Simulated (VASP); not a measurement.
# InAg3 in VASP: a series of runs

The runs below take InAg3 through single point, with PBEsol.

Everything below comes from runs of VASP 6.6.1. Logs are shortened: lines on timing, memory, paths and dates and some standing lists are left out, and cuts for length are marked.

### Step 1. The cell of the first run

It takes space group Pm-3m (No. 221, cubic). The conventional cell has a = 3.966 Å, b = 3.966 Å, c = 3.966 Å, α = 90.00°, β = 90.00°, γ = 90.00°. In (site symmetry m-3m) has 12 Ag at 2.80 Å within 3.7 Å. Within 3.7 Å of Ag (site symmetry 4/mmm) lie 4 In at 2.80 Å and 8 Ag at 2.80 Å.

### Step 2. Single point, PBEsol (15.59 Å³/atom)

Input file INCAR:

```
ALGO = Fast
EDIFF = 1E-6
ENCUT = 520
GGA = PS
ISIF = 2
ISMEAR = 0
LASPH = T
LCHARG = F
LREAL = F
LWAVE = F
NBANDS = 31
NELM = 100
PREC = Accurate
SIGMA = 0.1
```

Input file KPOINTS:

```
k-points
0
Gamma
  10 10 10
```

Input file POSCAR:

```
InAg3
1.0
    3.9655383317      0.0000000000      0.0000000000
    0.0000000000      3.9655383317      0.0000000000
    0.0000000000      0.0000000000      3.9655383317
In Ag
1 3
Direct
    0.0000000000      0.0000000000      0.0000000000
    0.0000000000      0.5000000000      0.5000000000
    0.5000000000      0.0000000000      0.5000000000
    0.5000000000      0.5000000000      0.0000000000
```

Potentials or basis: VASP PAW PBE potentials, release 64 (In_d, Ag).

Launch:

```
cat potpaw_PBE.64/In_d/POTCAR potpaw_PBE.64/Ag/POTCAR > POTCAR
mpirun -np 1 vasp_std > vasp.out
```

OUTCAR:

```text
EDIFF = 1E-6
   ENCUT = 520
   GGA = PS
   ISIF = 2
   ISMEAR = 0
   LASPH = T
   LREAL = F
   NELM = 100
   PREC = Accurate

 ion  position               nearest neighbor table
   1  0.000  0.000  0.000-   2 2.80   3 2.80   4 2.80   2 2.80   3 2.80   2 2.80   4 2.80   2 2.80
                             3 2.80   4 2.80   3 2.80   4 2.80
   2  0.000  0.500  0.500-   1 2.80   3 2.80   4 2.80   1 2.80   4 2.80   1 2.80   3 2.80   1 2.80
                             3 2.80   4 2.80   4 2.80   3 2.80
   3  0.500  0.000  0.500-   1 2.80   2 2.80   4 2.80   1 2.80   4 2.80   2 2.80   4 2.80   4 2.80
                             1 2.80   2 2.80   1 2.80   2 2.80
   4  0.500  0.500  0.000-   1 2.80   2 2.80   3 2.80   2 2.80   3 2.80   1 2.80   3 2.80   3 2.80
                             1 2.80   2 2.80   2 2.80   1 2.80

  LATTYP: Found a simple cubic cell.
 ALAT       =     3.9655383317

  Lattice vectors:

 A1 = (   3.9655383317,   0.0000000000,   0.0000000000)
 A2 = (   0.0000000000,   3.9655383317,   0.0000000000)
 A3 = (   0.0000000000,   0.0000000000,   3.9655383317)

Analysis of symmetry for initial positions (statically):
=====================================================================
 Subroutine PRICEL returns:
 Original cell was already a primitive cell.

 Routine SETGRP: Setting up the symmetry group for a
 simple cubic supercell.

 Subroutine GETGRP returns: Found 48 space group operations
 (whereof 48 operations were pure point group operations)
 out of a pool of 48 trial point group operations.

The static configuration has the point symmetry O_h .

Analysis of symmetry for dynamics (positions and initial velocities):
=====================================================================
 Subroutine PRICEL returns:
 Original cell was already a primitive cell.

 Routine SETGRP: Setting up the symmetry group for a
 simple cubic supercell.

 Subroutine GETGRP returns: Found 48 space group operations
 (whereof 48 operations were pure point group operations)
 out of a pool of 48 trial point group operations.

The dynamic configuration has the point symmetry O_h .

 Subroutine INISYM returns: Found 48 space group operations
 (whereof 48 operations are pure point group operations),
 and found     1 'primitive' translations

----------------------------------------------------------------------------------------

                                     Primitive cell

  volume of cell :      62.3601

  direct lattice vectors                    reciprocal lattice vectors
     3.965538332  0.000000000  0.000000000     0.252172572  0.000000000  0.000000000
     0.000000000  3.965538332  0.000000000     0.000000000  0.252172572  0.000000000
     0.000000000  0.000000000  3.965538332     0.000000000  0.000000000  0.252172572

  length of vectors
     3.965538332  3.965538332  3.965538332     0.252172572  0.252172572  0.252172572

  position of ions in fractional coordinates (direct lattice)
     0.000000000  0.000000000  0.000000000
     0.000000000  0.500000000  0.500000000
     0.500000000  0.000000000  0.500000000
     0.500000000  0.500000000  0.000000000

  ion indices of the primitive-cell ions
   primitive index   ion index
                 1           1
                 2           2
                 3           3
                 4           4

----------------------------------------------------------------------------------------

 KPOINTS: k-points

Automatic generation of k-mesh.
 Grid dimensions read from file:
 generate k-points for:   10   10   10

 Generating k-lattice:

  Cartesian coordinates                     Fractional coordinates (reciprocal lattice)
     0.025217257  0.000000000  0.000000000     0.100000000  0.000000000  0.000000000
     0.000000000  0.025217257  0.000000000     0.000000000  0.100000000  0.000000000
     0.000000000  0.000000000  0.025217257     0.000000000  0.000000000  0.100000000

  Length of vectors
     0.025217257  0.025217257  0.025217257

  Shift w.r.t. Gamma in fractional coordinates (k-lattice)
     0.000000000  0.000000000  0.000000000

 Subroutine IBZKPT returns following result:
 ===========================================

 Found     56 irreducible k-points:

 Following reciprocal coordinates:
            Coordinates               Weight
  0.000000  0.000000  0.000000      1.000000
  0.100000  0.000000  0.000000      6.000000
  0.200000  0.000000  0.000000      6.000000
  0.300000  0.000000  0.000000      6.000000
  0.400000  0.000000  0.000000      6.000000
  0.500000  0.000000  0.000000      3.000000
[... 16 lines left out ...]
  0.200000  0.100000  0.100000     24.000000
  0.300000  0.100000  0.100000     24.000000
 [... further k-points ...]
   k-points           NKPTS =     56   k-points in BZ     NKDIM =     56   number of bands    NBANDS=     31
   number of dos      NEDOS =    301   number of ions     NIONS =      4
   total plane-waves  NPLWV =  27000
   dimension x,y,z NGX =    30 NGY =   30 NGZ =   30
   dimension x,y,z NGXF=    60 NGYF=   60 NGZF=   60
   ions per type =               1   3
   NGX,Y,Z   is equivalent  to a cutoff of  12.58, 12.58, 12.58 a.u.
   NGXF,Y,Z  is equivalent  to a cutoff of  25.15, 25.15, 25.15 a.u.
 SYSTEM =  unknown system
   PREC   = accura    normal or accurate (medium, high low for compatibility)
   ISTART =      0    job   : 0-new  1-cont  2-samecut
   ICHARG =      2    charge: 1-file 2-atom 10-const
   ISPIN  =      1    spin polarized calculation?
   LNONCOLLINEAR =      F non collinear calculations
   LSORBIT =      F    spin-orbit coupling
   LASPH  =      T    aspherical Exc in radial PAW
   ENCUT  =  520.0 eV  38.22 Ry    6.18 a.u.   7.37  7.37  7.37*2*pi/ulx,y,z
   NELM   =    100;   NELMIN=  2; NELMDL= -5     # of ELM steps
   EDIFF  = 0.1E-05   stopping-criterion for ELM
   LREAL  =      F    real-space projection
   EDIFFG = 0.1E-04   stopping-criterion for IOM
   NSW    =      0    number of steps for IOM
   IBRION =     -1    ionic relax: 0-MD 1-quasi-New 2-CG
   NFREE  =      0    steps in history (QN), initial steepest desc. (CG)
   ISIF   =      2    stress and relaxation
   ISYM   =      2    0-nonsym 1-usesym 2-fastsym
   POTIM  = 0.5000    time-step for ionic-motion
   TEBEG  =    0.0;   TEEND  =   0.0 temperature during run
   PSTRESS=    0.0 pullay stress
   NELECT =      46.0000    total number of electrons
   NUPDOWN=      -1.0000    fix difference up-down
   EMIN   =  10.00;   EMAX   =-10.00  energy-range for DOS
   EFERMI =   0.00;   METHOD = LEGACY
   ISMEAR =     0;   SIGMA  =   0.10  broadening in eV -4-tet -1-fermi 0-gaus
   EFERMI_NEDOS =   21; number of points for ismear=-14 and -15
   IALGO  =     68    algorithm
   IMIX   =      4    mixing-type and parameters
     AMIX     =   0.40;   BMIX     =  1.00
     AMIX_MAG =   1.60;   BMIX_MAG =  1.00
  volume/ion in A,a.u.               =      15.59       105.21
  Fermi-wavevector in a.u.,A,eV,Ry     =   1.479195  2.795272 29.769771  2.188016
  Thomas-Fermi vector in A             =   2.593382
   LORBIT       =      0    0 simple, 1 ext, 2 COOP (PROOUT), +10 PAW based schemes
   GGA     = PS    functional components
   LHFCALC =     F    Hartree Fock is set to
   AEXX    =    0.0000 exact exchange contribution
   IVDW    =     0    specifies the selected vdW correction
   LEPSILON=     F    determine dielectric tensor
   LRPA    =     F    only Hartree local field effects (RPA)
 non-spin polarized calculation
 RMM-DIIS sequential band-by-band and
 Gauss-broadening in eV      SIGMA  =   0.10
  energy-cutoff  :      520.00
  volume of cell :       62.36
 maximum number of plane-waves:      1743
 NGX is ok and might be reduce to    30
   NGX = 15   NGY = 15   NGZ = 15

 number of electron      46.0000026 magnetization

 Free energy of the ion-electron system (eV)
  ---------------------------------------------------
  ext. energy  EPLUGINS =         0.00000000
  ---------------------------------------------------
  free energy    TOTEN  =       -12.71519658 eV

  energy without entropy =      -12.71121328  energy(sigma->0) =      -12.71320493

 E-fermi :  11.2378     XC(G=0): -13.0181

 val. band max:       11.2280392632   @ k =   0.3000   0.2000   0.2000
 cond. band min:      11.2440511051   @ k =   0.2000   0.1000   0.1000
 fundamental gap:      0.0160118420
 Fermi energy:        11.2377830053

 k-point     1 :       0.0000    0.0000    0.0000
  band No.  band energies     occupation
      1      -3.8155      2.00000
      2      -3.8155      2.00000
      3      -3.7522      2.00000
      4      -3.7522      2.00000
      5      -3.7522      2.00000
      6       0.6412      2.00000
[... 23 lines left out ...]
     30      19.9045      0.00000
     31      21.0389      0.00000

 k-point     2 :       0.1000    0.0000    0.0000
  band No.  band energies     occupation
      1      -3.8105      2.00000
      2      -3.8018      2.00000
      3      -3.7507      2.00000
      4      -3.7477      2.00000
      5      -3.7477      2.00000
      6       0.7486      2.00000
[... 23 lines left out ...]
     30      19.7940      0.00000
     31      20.6523      0.00000

 k-point     3 :       0.2000    0.0000    0.0000
  band No.  band energies     occupation
      1      -3.7974      2.00000
      2      -3.7660      2.00000
      3      -3.7469      2.00000
      4      -3.7356      2.00000
      5      -3.7356      2.00000
      6       1.0658      2.00000
[... 23 lines left out ...]
     30      19.4773      0.00000
     31      19.8084      0.00000

 k-point     4 :       0.3000    0.0000    0.0000
  band No.  band energies     occupation
      1      -3.7813      2.00000
      2      -3.7421      2.00000
      3      -3.7215      2.00000
      4      -3.7207      2.00000
      5      -3.7207      2.00000
      6       1.5742      2.00000
[... 635 lines left out ...]
     30      19.3253      0.00000
     31      20.8740      0.00000

 k-point    23 :       0.2000    0.1000    0.1000
  band No.  band energies     occupation
      1      -3.7804      2.00000
      2      -3.7583      2.00000
      3      -3.7373      2.00000
      4      -3.7320      2.00000
      5      -3.7315      2.00000
      6       1.2689      2.00000
[... 23 lines left out ...]
     30      19.7700      0.00000
     31      20.9292      0.00000

 k-point    24 :       0.3000    0.1000    0.1000
  band No.  band energies     occupation
      1      -3.7667      2.00000
      2      -3.7387      2.00000
      3      -3.7246      2.00000
      4      -3.7210      2.00000
      5      -3.7060      2.00000
      6       1.7594      2.00000
[... 23 lines left out ...]
     30      20.4810      0.00000
     31      20.5635      0.00000

 [... further k-points ...]

------------------------ aborting loop because EDIFF is reached ----------------------------------------

  FORCE on cell =-STRESS in cart. coord.  units (eV):
  Direction    XX          YY          ZZ          XY          YZ          ZX
  --------------------------------------------------------------------------------------
  -------------------------------------------------------------------------------------
  Total        7.4618687      7.4618687      7.4618687     -0.0000000      0.0000000      0.0000000
  in kB      191.7130725    191.7130725    191.7130725     -0.0000000      0.0000000      0.0000000
  external PRESSURE =     191.7130725 kB  Pullay stress =       0.0000000 kB

 VOLUME and BASIS-vectors are now :
 -----------------------------------------------------------------------------
  energy-cutoff  :      520.00
  volume of cell :       62.36
      direct lattice vectors                 reciprocal lattice vectors
     3.965538332  0.000000000  0.000000000     0.252172572  0.000000000  0.000000000
     0.000000000  3.965538332  0.000000000     0.000000000  0.252172572  0.000000000
     0.000000000  0.000000000  3.965538332     0.000000000  0.000000000  0.252172572

 POSITION                                       TOTAL-FORCE (eV/Angst)
 -----------------------------------------------------------------------------------
      0.00000      0.00000      0.00000         0.000000      0.000000      0.000000
      0.00000      1.98277      1.98277         0.000000      0.000000      0.000000
      1.98277      0.00000      1.98277         0.000000      0.000000      0.000000
      1.98277      1.98277      0.00000         0.000000      0.000000      0.000000
 -----------------------------------------------------------------------------------
    total drift:                                0.000000      0.000000     -0.000000

  FREE ENERGIE OF THE ION-ELECTRON SYSTEM (eV)
  ---------------------------------------------------
  free  energy   TOTEN  =       -12.7151965817 eV

  energy  without entropy=      -12.7112132839  energy(sigma->0) =      -12.71320493
```

It took 3 min on 1 thread of Intel Xeon 8259CL, shared host; peak memory 0.23 GiB.

What came out:

```yaml
Free_energy: -12.7152 eV
Pressure: 19.2 GPa
Band_gap_on_the_k_mesh: zero (bands 23 and 24 overlap by 5.64 eV)
```

Caveat: the cell stands under pressure; the PAW data sets were made with another functional, which shifts forces and pressure a little; spin-orbit coupling is left out, which moves the levels of the heavy elements.

### Step 3. Single point, PBEsol (16.12 Å³/atom)

This run uses another cell than the first one, of 16.12 Å³/atom.

Input file INCAR:

```
SYSTEM = InAg3
PREC = Accurate
ENCUT = 520
EDIFF = 1E-7
ISMEAR = 0
SIGMA = 0.1
LREAL = .False.
LASPH = .True.
NELM = 100
ALGO = Normal
ISIF = 2
LWAVE = .False.
LCHARG = .False.
GGA = PS
NBANDS = 31
```

Input file KPOINTS:

```
regular mesh
0
Gamma
  10 10 10
  0 0 0
```

Input file POSCAR:

```
InAg3
1.0
    4.0100986718      0.0000000000      0.0000000000
    0.0000000000      4.0100986718      0.0000000000
    0.0000000000      0.0000000000      4.0100986718
In Ag
1 3
Direct
    0.0000000000      0.0000000000      0.0000000000
    0.0000000000      0.5000000000      0.5000000000
    0.5000000000      0.0000000000      0.5000000000
    0.5000000000      0.5000000000      0.0000000000
```

Potentials or basis: VASP PAW PBE potentials, release 64 (In_d, Ag).

Launch:

```
cat potpaw_PBE.64/In_d/POTCAR potpaw_PBE.64/Ag/POTCAR > POTCAR
mpirun -np 1 vasp_std > vasp.out
```

OUTCAR:

```text
SYSTEM = InAg3
   PREC = Accurate
   ENCUT = 520
   EDIFF = 1E-7
   ISMEAR = 0
   LREAL = .False.
   LASPH = .True.
   NELM = 100
   ISIF = 2
   GGA = PS

 ion  position               nearest neighbor table
   1  0.000  0.000  0.000-   2 2.84   3 2.84   4 2.84   2 2.84   3 2.84   2 2.84   4 2.84   2 2.84
                             3 2.84   4 2.84   3 2.84   4 2.84
   2  0.000  0.500  0.500-   1 2.84   3 2.84   4 2.84   1 2.84   4 2.84   1 2.84   3 2.84   1 2.84
                             3 2.84   4 2.84   4 2.84   3 2.84
   3  0.500  0.000  0.500-   1 2.84   2 2.84   4 2.84   1 2.84   4 2.84   2 2.84   4 2.84   4 2.84
                             1 2.84   2 2.84   1 2.84   2 2.84
   4  0.500  0.500  0.000-   1 2.84   2 2.84   3 2.84   2 2.84   3 2.84   1 2.84   3 2.84   3 2.84
                             1 2.84   2 2.84   2 2.84   1 2.84

  LATTYP: Found a simple cubic cell.
 ALAT       =     4.0100986718

  Lattice vectors:

 A1 = (   4.0100986718,   0.0000000000,   0.0000000000)
 A2 = (   0.0000000000,   4.0100986718,   0.0000000000)
 A3 = (   0.0000000000,   0.0000000000,   4.0100986718)

Analysis of symmetry for initial positions (statically):
=====================================================================
 Subroutine PRICEL returns:
 Original cell was already a primitive cell.
[... 179 lines left out ...]
 fundamental gap:      0.0307857093
 Fermi energy:        10.6891587635

 k-point     1 :       0.0000    0.0000    0.0000
  band No.  band energies     occupation
      1      -4.2695      2.00000
      2      -4.2695      2.00000
      3      -4.2140      2.00000
      4      -4.2140      2.00000
      5      -4.2140      2.00000
      6       0.3902      2.00000
[... 805 lines left out ...]
     30      19.7503      0.00000
     31      19.8215      0.00000

 [... further k-points ...]

------------------------ aborting loop because EDIFF is reached ----------------------------------------

  FORCE on cell =-STRESS in cart. coord.  units (eV):
  Direction    XX          YY          ZZ          XY          YZ          ZX
  --------------------------------------------------------------------------------------
  -------------------------------------------------------------------------------------
  Total        5.1571206      5.1571206      5.1571206     -0.0000000     -0.0000000      0.0000000
  in kB      128.1305499    128.1305499    128.1305499     -0.0000000     -0.0000000      0.0000000
  external PRESSURE =     128.1305499 kB  Pullay stress =       0.0000000 kB

 VOLUME and BASIS-vectors are now :
 -----------------------------------------------------------------------------
  energy-cutoff  :      520.00
  volume of cell :       64.49
      direct lattice vectors                 reciprocal lattice vectors
     4.010098672  0.000000000  0.000000000     0.249370422  0.000000000  0.000000000
     0.000000000  4.010098672  0.000000000     0.000000000  0.249370422  0.000000000
     0.000000000  0.000000000  4.010098672     0.000000000  0.000000000  0.249370422

 POSITION                                       TOTAL-FORCE (eV/Angst)
 -----------------------------------------------------------------------------------
      0.00000      0.00000      0.00000         0.000000      0.000000      0.000000
      0.00000      2.00505      2.00505         0.000000      0.000000      0.000000
      2.00505      0.00000      2.00505         0.000000      0.000000      0.000000
      2.00505      2.00505      0.00000         0.000000      0.000000      0.000000
 -----------------------------------------------------------------------------------
    total drift:                                0.000000      0.000000     -0.000000

  FREE ENERGIE OF THE ION-ELECTRON SYSTEM (eV)
  ---------------------------------------------------
  free  energy   TOTEN  =       -12.9274430108 eV

  energy  without entropy=      -12.9235619580  energy(sigma->0) =      -12.92550248
```

stdout:

```text
POSCAR found type information on POSCAR InAg
 POSCAR found :  2 types and       4 ions
 scaLAPACK will be used
 -----------------------------------------------------------------------------
|                                                                             |
|                                                                             |
|     You enforced a specific xc type in the INCAR file but a different       |
|     I HOPE YOU KNOW WHAT YOU ARE DOING!                                     |
|                                                                             |
 -----------------------------------------------------------------------------

 LDA part: xc-table for (Slater+PW92), standard interpolation
 POSCAR, INCAR and KPOINTS ok, starting setup
 FFT: planning ... GRIDC
 FFT: planning ... GRID_SOFT
 FFT: planning ... GRID
 WAVECAR not read
 entering main loop
```

Wall time 2.1 min (1 thread of Intel Xeon 8259CL, shared host); peak memory 0.24 GiB.

Results:

```
Free energy            : -12.9274 eV
Pressure               : 12.8 GPa
Band gap on the k mesh : zero (bands 23 and 24 overlap by 5.45 eV)
```

Caveat: the cell stands under pressure; the PAW data sets were made with another functional, which shifts forces and pressure a little; spin-orbit coupling is left out, which moves the levels of the heavy elements.

(Part 1 of 2 ends here.)
